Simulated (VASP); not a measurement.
# EuCo2Si2 (I4/mmm) in VASP: relaxation of cell and atoms with PBEsol+D3(BJ)

Aim: the relaxation of cell and atoms of EuCo2Si2 with PBEsol+D3(BJ).

Program: VASP 6.6.1. These are calculated values, not measurements. Logs are shortened: lines on timing, memory, paths and dates and some standing lists are left out, and cuts for length are marked.

## Step 1: The cell of the first run

It takes space group I4/mmm (No. 139, tetragonal). The conventional cell has a = 3.922 Å, b = 3.922 Å, c = 9.835 Å, α = 90.00°, β = 90.00°, γ = 90.00°. Eu (site symmetry 4/mmm) has 10 Si at 3.09 to 3.57 Å and 8 Co at 3.15 Å and 4 Eu at 3.92 Å within 4.1 Å. Within 3.0 Å of Co (site symmetry -4m2) lie 4 Si at 2.25 Å and 4 Co at 2.77 Å. Within 3.1 Å of Si (site symmetry 4mm) lie 4 Co at 2.25 Å and 1 Si at 2.70 Å and 4 Eu at 3.09 Å.

## Step 2: Relaxation of cell and atoms, PBEsol+D3(BJ), collinear spin, ferromagnetic start

The input, INCAR:

```
SYSTEM = EuCo2Si2
ALGO     = Normal         ! electronic algorithm
EDIFF    = 1E-7           ! SCF threshold, eV
EDIFFG   = -0.005         ! ionic threshold
ENCUT    = 600            ! plane-wave cutoff, eV
GGA      = PS             ! functional
IBRION   = 2              ! ionic algorithm
ISIF     = 3              ! what is computed and relaxed
ISMEAR   = 0              ! smearing method
ISPIN    = 2              ! spin polarisation
IVDW     = 12             ! dispersion correction
KPAR     = 4            
LASPH    = .TRUE.         ! aspherical terms in the spheres
LCHARG   = .FALSE.        ! write CHGCAR
LMAXMIX  = 6              ! l up to which the mixer works
LORBIT   = 11             ! projections on sites
LREAL    = .FALSE.        ! projectors in reciprocal space
LWAVE    = .FALSE.        ! write WAVECAR
MAGMOM   = 7 3 3 0 0      ! initial moments
NELM     = 150            ! most SCF steps
NSW      = 80             ! ionic steps
PREC     = Accurate       ! precision mode
SIGMA    = 0.1            ! smearing width, eV
```

The input, KPOINTS:

```
k-points
0
G
  10 10 10
  0 0 0
```

The input, POSCAR:

```
EuCo2Si2
1.0
   -1.9611000000      1.9611000000      4.9177500000
    1.9611000000     -1.9611000000      4.9177500000
    1.9611000000      1.9611000000     -4.9177500000
Eu Co Si
1 2 2
Direct
    0.0000000000      0.0000000000      0.0000000000
    0.7500000000      0.2500000000      0.5000000000
    0.2500000000      0.7500000000      0.5000000000
    0.3625393500      0.3625393500      0.0000000000
    0.6374606500      0.6374606500      0.0000000000
```

Potentials or basis: VASP PAW PBE potentials, release 64 (Eu, Co, Si).

Command:

```console
$ cat potpaw_PBE.64/Eu/POTCAR potpaw_PBE.64/Co/POTCAR potpaw_PBE.64/Si/POTCAR > POTCAR
$ mpirun -np 4 vasp_std > vasp.out
```

OUTCAR:

```text
SYSTEM = EuCo2Si2
   EDIFF = 1E-7
   EDIFFG = -0.005
   ENCUT = 600
   GGA = PS
   IBRION = 2
   ISIF = 3
   ISMEAR = 0
   ISPIN = 2
   IVDW = 12
   LASPH = .TRUE.
   LORBIT = 11
   LREAL = .FALSE.
   NELM = 150
   NSW = 80
   PREC = Accurate
 IVDW          = 12

 ion  position               nearest neighbor table
   1  0.000  0.000  0.000-   5 3.09   5 3.09   5 3.09   4 3.09   5 3.09   4 3.09   4 3.09   4 3.09
                             2 3.15   3 3.15   2 3.15   3 3.15   2 3.15   2 3.15   3 3.15   3 3.15
   2  0.750  0.250  0.500-   4 2.25   5 2.25   4 2.25   5 2.25   3 2.77   3 2.77   3 2.77   3 2.77
                             1 3.15   1 3.15   1 3.15   1 3.15
   3  0.250  0.750  0.500-   4 2.25   5 2.25   4 2.25   5 2.25   2 2.77   2 2.77   2 2.77   2 2.77
                             1 3.15   1 3.15   1 3.15   1 3.15
   4  0.363  0.363  0.000-   3 2.25   2 2.25   2 2.25   3 2.25   5 2.70   1 3.09   1 3.09   1 3.09
                             1 3.09
   5  0.637  0.637  0.000-   3 2.25   2 2.25   2 2.25   3 2.25   4 2.70   1 3.09   1 3.09   1 3.09
                             1 3.09

  LATTYP: Found a body centered tetragonal cell.
 ALAT       =     3.9222000000
 C/A-ratio  =     2.5076487685

  Lattice vectors:

 A1 = (  -1.9611000000,   1.9611000000,   4.9177500000)
 A2 = (   1.9611000000,  -1.9611000000,   4.9177500000)
 A3 = (   1.9611000000,   1.9611000000,  -4.9177500000)

Analysis of symmetry for initial positions (statically):
=====================================================================
 Subroutine PRICEL returns:
 Original cell was already a primitive cell.

 Routine SETGRP: Setting up the symmetry group for a
 body centered tetragonal supercell.

 Subroutine GETGRP returns: Found 16 space group operations
 (whereof 16 operations were pure point group operations)
 out of a pool of 16 trial point group operations.

The static configuration has the point symmetry D_4h.

Analysis of symmetry for dynamics (positions and initial velocities):
=====================================================================
 Subroutine PRICEL returns:
 Original cell was already a primitive cell.

 Routine SETGRP: Setting up the symmetry group for a
 body centered tetragonal supercell.

 Subroutine GETGRP returns: Found 16 space group operations
 (whereof 16 operations were pure point group operations)
 out of a pool of 16 trial point group operations.

The dynamic configuration has the point symmetry D_4h.

Analysis of structural, dynamic, and magnetic symmetry:
=====================================================================
 Subroutine PRICEL returns:
 Original cell was already a primitive cell.

 Routine SETGRP: Setting up the symmetry group for a
 body centered tetragonal supercell.

 Subroutine GETGRP returns: Found 16 space group operations
 (whereof 16 operations were pure point group operations)
 out of a pool of 16 trial point group operations.

The overall configuration has the point symmetry D_4h.

 Subroutine INISYM returns: Found 16 space group operations
 (whereof 16 operations are pure point group operations),
 and found     1 'primitive' translations

----------------------------------------------------------------------------------------

                                     Primitive cell

  volume of cell :      75.6530

  direct lattice vectors                    reciprocal lattice vectors
    -1.961100000  1.961100000  4.917750000     0.000000000  0.254958952  0.101672513
     1.961100000 -1.961100000  4.917750000     0.254958952  0.000000000  0.101672513
     1.961100000  1.961100000 -4.917750000     0.254958952  0.254958952  0.000000000

  length of vectors
     5.645891558  5.645891558  5.645891558     0.274483819  0.274483819  0.360566407

  position of ions in fractional coordinates (direct lattice)
     0.000000000  0.000000000  0.000000000
     0.750000000  0.250000000  0.500000000
     0.250000000  0.750000000  0.500000000
     0.362539350  0.362539350  0.000000000
     0.637460650  0.637460650  0.000000000

  ion indices of the primitive-cell ions
   primitive index   ion index
[... 23 lines left out ...]

  Shift w.r.t. Gamma in fractional coordinates (k-lattice)
     0.000000000  0.000000000  0.000000000

 Subroutine IBZKPT returns following result:
 ===========================================

 Found    102 irreducible k-points:

 Following reciprocal coordinates:
            Coordinates               Weight
  0.000000  0.000000  0.000000      1.000000
  0.100000 -0.000000  0.000000      8.000000
  0.200000 -0.000000  0.000000      8.000000
  0.300000 -0.000000  0.000000      8.000000
  0.400000  0.000000  0.000000      8.000000
  0.500000  0.000000  0.000000      4.000000
[... 16 lines left out ...]
  0.300000  0.300000  0.000000      8.000000
  0.400000  0.300000  0.000000     16.000000
 [... further k-points ...]
   k-points           NKPTS =    102   k-points in BZ     NKDIM =    102   number of bands    NBANDS=     32
   number of dos      NEDOS =    301   number of ions     NIONS =      5
   total plane-waves  NPLWV = 110592
   dimension x,y,z NGX =    48 NGY =   48 NGZ =   48
   dimension x,y,z NGXF=    96 NGYF=   96 NGZF=   96
   ions per type =               1   2   2
   NGX,Y,Z   is equivalent  to a cutoff of  14.13, 14.13, 14.13 a.u.
   NGXF,Y,Z  is equivalent  to a cutoff of  28.27, 28.27, 28.27 a.u.
 SYSTEM =  EuCo2Si2
   PREC   = accura    normal or accurate (medium, high low for compatibility)
   ISTART =      0    job   : 0-new  1-cont  2-samecut
   ICHARG =      2    charge: 1-file 2-atom 10-const
   ISPIN  =      2    spin polarized calculation?
   LNONCOLLINEAR =      F non collinear calculations
   LSORBIT =      F    spin-orbit coupling
   LASPH  =      T    aspherical Exc in radial PAW
   ENCUT  =  600.0 eV  44.10 Ry    6.64 a.u.  11.28 11.28 11.28*2*pi/ulx,y,z
   NELM   =    150;   NELMIN=  2; NELMDL= -5     # of ELM steps
   EDIFF  = 0.1E-06   stopping-criterion for ELM
   LREAL  =      F    real-space projection
   EDIFFG = -.5E-02   stopping-criterion for IOM
   NSW    =     80    number of steps for IOM
   IBRION =      2    ionic relax: 0-MD 1-quasi-New 2-CG
   NFREE  =      1    steps in history (QN), initial steepest desc. (CG)
   ISIF   =      3    stress and relaxation
   ISYM   =      2    0-nonsym 1-usesym 2-fastsym
   POTIM  = 0.5000    time-step for ionic-motion
   TEBEG  =    0.0;   TEEND  =   0.0 temperature during run
   PSTRESS=    0.0 pullay stress
   NELECT =      43.0000    total number of electrons
   NUPDOWN=      -1.0000    fix difference up-down
   EMIN   =  10.00;   EMAX   =-10.00  energy-range for DOS
   EFERMI =   0.00;   METHOD = LEGACY
   ISMEAR =     0;   SIGMA  =   0.10  broadening in eV -4-tet -1-fermi 0-gaus
   EFERMI_NEDOS =   21; number of points for ismear=-14 and -15
   IALGO  =     38    algorithm
   IMIX   =      4    mixing-type and parameters
     AMIX     =   0.40;   BMIX     =  1.00
     AMIX_MAG =   1.60;   BMIX_MAG =  1.00
  volume/ion in A,a.u.               =      15.13       102.11
  Fermi-wavevector in a.u.,A,eV,Ry     =   1.356092  2.562641 25.020900  1.838984
  Thomas-Fermi vector in A             =   2.483124
   LORBIT       =     11    0 simple, 1 ext, 2 COOP (PROOUT), +10 PAW based schemes
   GGA     = PS    functional components
   LHFCALC =     F    Hartree Fock is set to
   AEXX    =    0.0000 exact exchange contribution
   IVDW    =    12    specifies the selected vdW correction
   LEPSILON=     F    determine dielectric tensor
   LRPA    =     F    only Hartree local field effects (RPA)
 conjugate gradient relaxation of ions
 spin polarized calculation
 Gauss-broadening in eV      SIGMA  =   0.10
  energy-cutoff  :      600.00
  volume of cell :       75.65
 maximum number of plane-waves:      2547
 NGX is ok and might be reduce to    48
   NGX = 23   NGY = 23   NGZ = 23

--------------------------------------- Ionic step        1  -------------------------------------------

 number of electron      43.0000002 magnetization      11.1210277

 number of electron      43.0000003 magnetization       6.8543438

 Free energy of the ion-electron system (eV)
  ---------------------------------------------------
  ext. energy  EPLUGINS =         0.00000000
  ---------------------------------------------------
  free energy    TOTEN  =       -42.40174650 eV

  energy without entropy =      -42.37860043  energy(sigma->0) =      -42.39017347

------------------------ aborting loop because EDIFF is reached ----------------------------------------

 Edisp (eV)   -2.06430

 E8    (eV) :    -1.4160
[... 116 lines left out ...]
  FREE ENERGIE OF THE ION-ELECTRON SYSTEM (eV)
  ---------------------------------------------------
  free  energy   TOTEN  =       -44.5622888473 eV

  energy  without entropy=      -44.5413823927  energy(sigma->0) =      -44.55183562

[... ionic steps 4 to 11 ...]

--------------------------------------- Ionic step       12  -------------------------------------------

 number of electron      43.0000002 magnetization      -6.7361203

------------------------ aborting loop because EDIFF is reached ----------------------------------------
[... 81 lines left out ...]
--------------------------------------- Ionic step       14  -------------------------------------------

 number of electron      43.0000002 magnetization      -6.7359172

 Free energy of the ion-electron system (eV)
  ---------------------------------------------------
  ext. energy  EPLUGINS =         0.00000000
  ---------------------------------------------------
  free energy    TOTEN  =       -42.40882396 eV

  energy without entropy =      -42.38890667  energy(sigma->0) =      -42.39886532

 E-fermi :   8.1826     XC(G=0): -12.2030

 val. band max:        8.1788564322   @ k =  -0.3000   0.3000   0.2000
 cond. band min:       8.1842176919   @ k =  -0.2000  -0.3000   0.2000
 fundamental gap:      0.0053612597
 Fermi energy:         8.1826014709

 spin component 1

 k-point     1 :       0.0000    0.0000    0.0000
  band No.  band energies     occupation
      1     -29.7008      1.00000
      2      -9.3143      1.00000
      3      -9.1733      1.00000
      4      -9.1733      1.00000
      5      -2.6762      1.00000
      6       1.5122      1.00000
[... 829 lines left out ...]
     31      13.8555      0.00000
     32      14.9587      0.00000

 [... further k-points ...]

 spin component 2

 k-point     1 :       0.0000    0.0000    0.0000
  band No.  band energies     occupation
      1     -32.6192      1.00000
      2     -11.3663      1.00000
      3     -11.2954      1.00000
      4     -11.2954      1.00000
      5      -2.7792      1.00000
      6       1.4721      1.00000
[... 867 lines left out ...]
  FREE ENERGIE OF THE ION-ELECTRON SYSTEM (eV)
  ---------------------------------------------------
  free  energy   TOTEN  =       -44.6037147930 eV

  energy  without entropy=      -44.5837975065  energy(sigma->0) =      -44.59375615

 reached required accuracy - stopping structural energy minimisation

 total charge

# of ion       s       p       d       f       tot
--------------------------------------------------
    1        2.049   5.730   0.572   6.417  14.768
    2        0.483   0.596   7.475   0.000   8.554
    3        0.483   0.596   7.475   0.000   8.554
    4        0.774   0.950   0.000   0.000   1.723
    5        0.774   0.950   0.000   0.000   1.723
--------------------------------------------------
tot          4.562   8.822  15.522   6.417  35.323

 magnetization (x)

# of ion       s       p       d       f       tot
--------------------------------------------------
    1        0.007   0.085  -0.109  -6.351  -6.368
    2        0.003  -0.005   0.002   0.000   0.000
    3        0.003  -0.005   0.002   0.000   0.000
    4        0.006   0.004   0.000   0.000   0.010
    5        0.006   0.004   0.000   0.000   0.010
--------------------------------------------------
tot          0.026   0.084  -0.106  -6.351  -6.348
```

Run time: 1.5 h. Hardware: 4 MPI ranks of Intel Xeon 6975P-C (Granite Rapids), shared host; peak memory 0.89 GiB.

Results:

```
Free energy                                           : -44.6037 eV
Relaxed volume                                        : 14.26 Å³/atom
Relaxed cell                                          : a = 5.573 Å, b = 5.573 Å, c = 5.573 Å, α = 139.86°, β = 139.86°, γ = 58.07°
Space group after relaxing (to 0.1 Å)                 : I4/mmm (No. 139)
Energy gained by relaxing                             : 27.5 meV/atom
Ionic steps                                           : 14
Pressure after relaxing                               : 0.0 GPa
Net moment                                            : -6.74 μB per cell
Site moments                                          : Eu -6.37; Co +0.00; Si +0.01 μB
Valence electrons inside the program's atomic spheres : Eu 14.77; Co 8.55; Si 1.72
Dispersion energy per atom                            : -0.439 eV
```

Step by step:
```csv
step,energy change (eV),largest force (eV/Å),pressure (GPa),volume (Å³)
1,0.0000,0.4886,-6.46,75.65
2,-0.0551,0.9465,6.73,69.16
3,-0.0962,0.7685,0.97,71.63
4,-0.1348,0.2136,0.43,71.29
5,-0.1373,0.0250,0.30,71.18
6,-0.1373,0.0088,0.30,71.17
7,-0.1375,0.0143,-0.31,71.44
8,-0.1376,0.0054,-0.10,71.34
9,-0.1377,0.0038,-0.02,71.31
10,-0.1377,0.0074,0.01,71.29
11,-0.1377,0.0071,-0.01,71.29
12,-0.1377,0.0054,-0.02,71.30
13,-0.1377,0.0069,0.00,71.29
14,-0.1377,0.0016,-0.02,71.30
```

Final structure:
```yaml
crystal:
  lattice:
    - [-1.91260, 1.91260, 4.87265]
    - [1.91260, -1.91260, 4.87265]
    - [1.91260, 1.91260, -4.87265]
  atoms:
    - { symbol: Eu, position: [0.00000, 0.00000, 0.00000] }
    - { symbol: Co, position: [0.75000, 0.25000, 0.50000] }
    - { symbol: Co, position: [0.25000, 0.75000, 0.50000] }
    - { symbol: Si, position: [0.36931, 0.36931, 0.00000] }
    - { symbol: Si, position: [0.63069, 0.63069, 0.00000] }
```

Caveat: the PAW data sets were made with another functional, which shifts forces and pressure a little; spin-orbit coupling is left out, which moves the levels of the heavy elements; semilocal functionals describe open f shells poorly, which spoils levels, moments and volumes. The state reached can hang on the start; a lower one may exist.
